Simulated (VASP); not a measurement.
# Li3Cu (I4/mmm) in VASP: further runs, part 2 of 2

VASP 6.6.1. Earlier steps stand in the parts before.

## 3. Single point, PBEsol

File INCAR:

```
PREC = Accurate
ENCUT = 520
EDIFF = 1E-7
ISMEAR = -1
SIGMA = 0.05
LREAL = False
LASPH = True
NELM = 60
ALGO = Normal
ISIF = 2
LWAVE = False
LCHARG = True
GGA = PS
LELF = True
LVHAR = True
NBANDS = 18
```

File KPOINTS:

```
Automatic mesh
0
Gamma
  8 8 8
```

File POSCAR:

```
Li3Cu
1.0
   -2.0233800000      2.0233800000      3.5922000000
    2.0233800000     -2.0233800000      3.5922000000
    2.0233800000      2.0233800000     -3.5922000000
Li Cu
3 1
Direct
    0.7500000000      0.2500000000      0.5000000000
    0.2500000000      0.7500000000      0.5000000000
    0.5000000000      0.5000000000      0.0000000000
    0.0000000000      0.0000000000      0.0000000000
```

Potentials or basis: VASP PAW PBE potentials, release 64 (Li_sv, Cu).

On the command line:

```bash
$ cat potpaw_PBE.64/Li_sv/POTCAR potpaw_PBE.64/Cu/POTCAR > POTCAR
$ mpirun -np 1 vasp_std > vasp.out
```

OUTCAR:

```text
PREC = Accurate
   ENCUT = 520
   EDIFF = 1E-7
   ISMEAR = -1
   LREAL = False
   LASPH = True
   NELM = 60
   ISIF = 2
   GGA = PS

 ion  position               nearest neighbor table
   1  0.750  0.250  0.500-
   2  0.250  0.750  0.500-
   3  0.500  0.500  0.000-
   4  0.000  0.000  0.000-

  LATTYP: Found a body centered tetragonal cell.
 ALAT       =     4.0467600000
 C/A-ratio  =     1.7753462029

  Lattice vectors:

 A1 = (  -2.0233800000,   2.0233800000,   3.5922000000)
 A2 = (   2.0233800000,  -2.0233800000,   3.5922000000)
 A3 = (   2.0233800000,   2.0233800000,  -3.5922000000)

Analysis of symmetry for initial positions (statically):
=====================================================================
 Subroutine PRICEL returns:
 Original cell was already a primitive cell.

 Routine SETGRP: Setting up the symmetry group for a
 body centered tetragonal supercell.

 Subroutine GETGRP returns: Found 16 space group operations
[... 165 lines left out ...]
  free energy    TOTEN  =       -10.00952147 eV

  energy without entropy =       -9.99573685  energy(sigma->0) =      -10.00262916

 E-fermi :   2.4497     XC(G=0):  -8.8069

 val. band max:        2.3886039107   @ k =  -0.2500   0.5000   0.2500
 cond. band min:       2.4601857544   @ k =   0.2500   0.2500   0.0000
 fundamental gap:      0.0715818437
 Fermi energy:         2.4497392317

 k-point     1 :       0.0000    0.0000    0.0000
  band No.  band energies     occupation
      1     -43.0386      2.00000
      2     -42.7441      2.00000
      3     -42.7187      2.00000
      4      -2.7259      2.00000
      5      -0.2582      2.00000
      6      -0.1738      2.00000
[... 481 lines left out ...]
      5      -0.2644      2.00000
      6      -0.1706      2.00000
[... 10 lines left out ...]
     17      13.1771      0.00000
     18      13.2511      0.00000

 [... further k-points ...]

------------------------ aborting loop because EDIFF is reached ----------------------------------------

  FORCE on cell =-STRESS in cart. coord.  units (eV):
  Direction    XX          YY          ZZ          XY          YZ          ZX
  --------------------------------------------------------------------------------------
  -------------------------------------------------------------------------------------
  Total        0.0022156      0.0022156     -0.0356321      0.0000000      0.0000000      0.0000000
  in kB        0.0603420      0.0603420     -0.9704582      0.0000000      0.0000000      0.0000000
  external PRESSURE =      -0.2832581 kB  Pullay stress =       0.0000000 kB

 VOLUME and BASIS-vectors are now :
 -----------------------------------------------------------------------------
  energy-cutoff  :      520.00
  volume of cell :       58.83
      direct lattice vectors                 reciprocal lattice vectors
    -2.023380000  2.023380000  3.592200000     0.000000000  0.247111269  0.139190468
     2.023380000 -2.023380000  3.592200000     0.247111269  0.000000000  0.139190468
     2.023380000  2.023380000 -3.592200000     0.247111269  0.247111269  0.000000000

 POSITION                                       TOTAL-FORCE (eV/Angst)
 -----------------------------------------------------------------------------------
     -0.00000      2.02338      1.79610         0.000000     -0.000000     -0.000000
      2.02338     -0.00000      1.79610        -0.000000      0.000000      0.000000
      0.00000      0.00000      3.59220         0.000000     -0.000000     -0.000000
      0.00000      0.00000      0.00000         0.000000     -0.000000     -0.000000
 -----------------------------------------------------------------------------------
    total drift:                                0.000000      0.000000      0.000000

  FREE ENERGIE OF THE ION-ELECTRON SYSTEM (eV)
  ---------------------------------------------------
  free  energy   TOTEN  =       -10.0095214670 eV

  energy  without entropy=       -9.9957368521  energy(sigma->0) =      -10.00262916
```

stdout:

```text
POSCAR found type information on POSCAR LiCu
 POSCAR found :  2 types and       4 ions
 scaLAPACK will be used
 -----------------------------------------------------------------------------
|                                                                             |
|                                                                             |
|     You enforced a specific xc type in the INCAR file but a different       |
|     I HOPE YOU KNOW WHAT YOU ARE DOING!                                     |
|                                                                             |
 -----------------------------------------------------------------------------

 LDA part: xc-table for (Slater+PW92), standard interpolation
 POSCAR, INCAR and KPOINTS ok, starting setup
 FFT: planning ... GRIDC
 FFT: planning ... GRID_SOFT
 FFT: planning ... GRID
 WAVECAR not read
 entering main loop
```

Run time: 64 s. Hardware: 1 thread of Intel Xeon Platinum 8559C (Emerald Rapids), shared host; peak memory 0.22 GiB.

Results:

| Item | Value |
| --- | --- |
| Free energy | -10.0095 eV |
| Band gap on the k mesh | zero (bands 10 and 11 overlap by 4.06 eV) |

Caveat: the cutoff is under 1.25 times the usual one of these potentials, so pressure, stress and relaxed cells hold a basis-set (Pulay) error; the PAW data sets were made with another functional, which shifts forces and pressure a little.

## 4. Single point, r2SCAN

POSCAR is that of step 3.

File INCAR.step1:

```
PREC = Accurate ; ENCUT = 520
ISMEAR = -1 ; SIGMA = 0.05
LREAL = F ; LASPH = T
NELM = 80 ; NBANDS = 18
GGA = PE ; ALGO = Normal
EDIFF = 1E-4 ; LWAVE = T
LCHARG = F
```

File INCAR.step2:

```
PREC = Accurate ; ENCUT = 520
EDIFF = 1E-6 ; ISMEAR = -1
SIGMA = 0.05 ; LREAL = F
LASPH = T ; NELM = 80
ALGO = Normal ; ISIF = 2
LWAVE = F ; LCHARG = F
METAGGA = R2SCAN ; LMIXTAU = T
NBANDS = 18 ; ISTART = 1
```

File KPOINTS:

```
regular mesh
0
Gamma
  8 8 8
```

On the command line:

```bash
$ cat potpaw_PBE.64/Li_sv/POTCAR potpaw_PBE.64/Cu/POTCAR > POTCAR
$ cp INCAR.step1 INCAR
$ mpirun -np 1 vasp_std > vasp.out
$ cp INCAR.step2 INCAR
$ mpirun -np 1 vasp_std > vasp.out
```

Wall time 3.2 min (1 thread of Intel Xeon Platinum 8559C (Emerald Rapids), shared host); peak memory 0.24 GiB.

It converged, with:

```
Free energy            : -17.7731 eV
Band gap on the k mesh : zero (bands 10 and 11 overlap by 4.44 eV)
```

Levels at points of the mesh, in eV from the Fermi level:
| k point | band 8 | band 9 | band 10 | band 11 | band 12 | band 13 |
| --- | --- | --- | --- | --- | --- | --- |
| (0.00, 0.00, 0.00) | -2.65 | -2.54 | 3.57 | 4.33 | 4.33 | 5.11 |
| (0.50, 0.00, 0.00) | -2.54 | -2.34 | -2.09 | 2.14 | 2.87 | 4.46 |
| (0.50, 0.50, 0.00) | -2.45 | -1.79 | -0.93 | -0.22 | -0.14 | 3.36 |
| (0.50, 0.50, 0.50) | -2.51 | -2.42 | -2.10 | 1.28 | 1.28 | 5.09 |

Caveat: the cutoff is under 1.25 times the usual one of these potentials, so pressure, stress and relaxed cells hold a basis-set (Pulay) error; the PAW data sets were made with another functional, which shifts forces and pressure a little.

## 5. The runs side by side

| level | gap on the mesh (eV) |
| --- | --- |
| BLYP | none |
| PBEsol | none |
| r2SCAN | none |

Alike in all rows: task single point; potentials or basis VASP PAW PBE potentials, release 64 (Li_sv, Cu); no spin polarisation; cell as given; k mesh 8 × 8 × 8; cutoff (eV) 520; smearing fermi-dirac 0.05 eV.

Caveats: the cutoff is under 1.25 times the usual one of these potentials, so pressure, stress and relaxed cells hold a basis-set (Pulay) error; the PAW data sets were made with another functional, which shifts forces and pressure a little.

Absolute energies hang on the potentials; compare differences alone.

The gap in the log of VASP goes by the Fermi energy; the results here count the filled bands.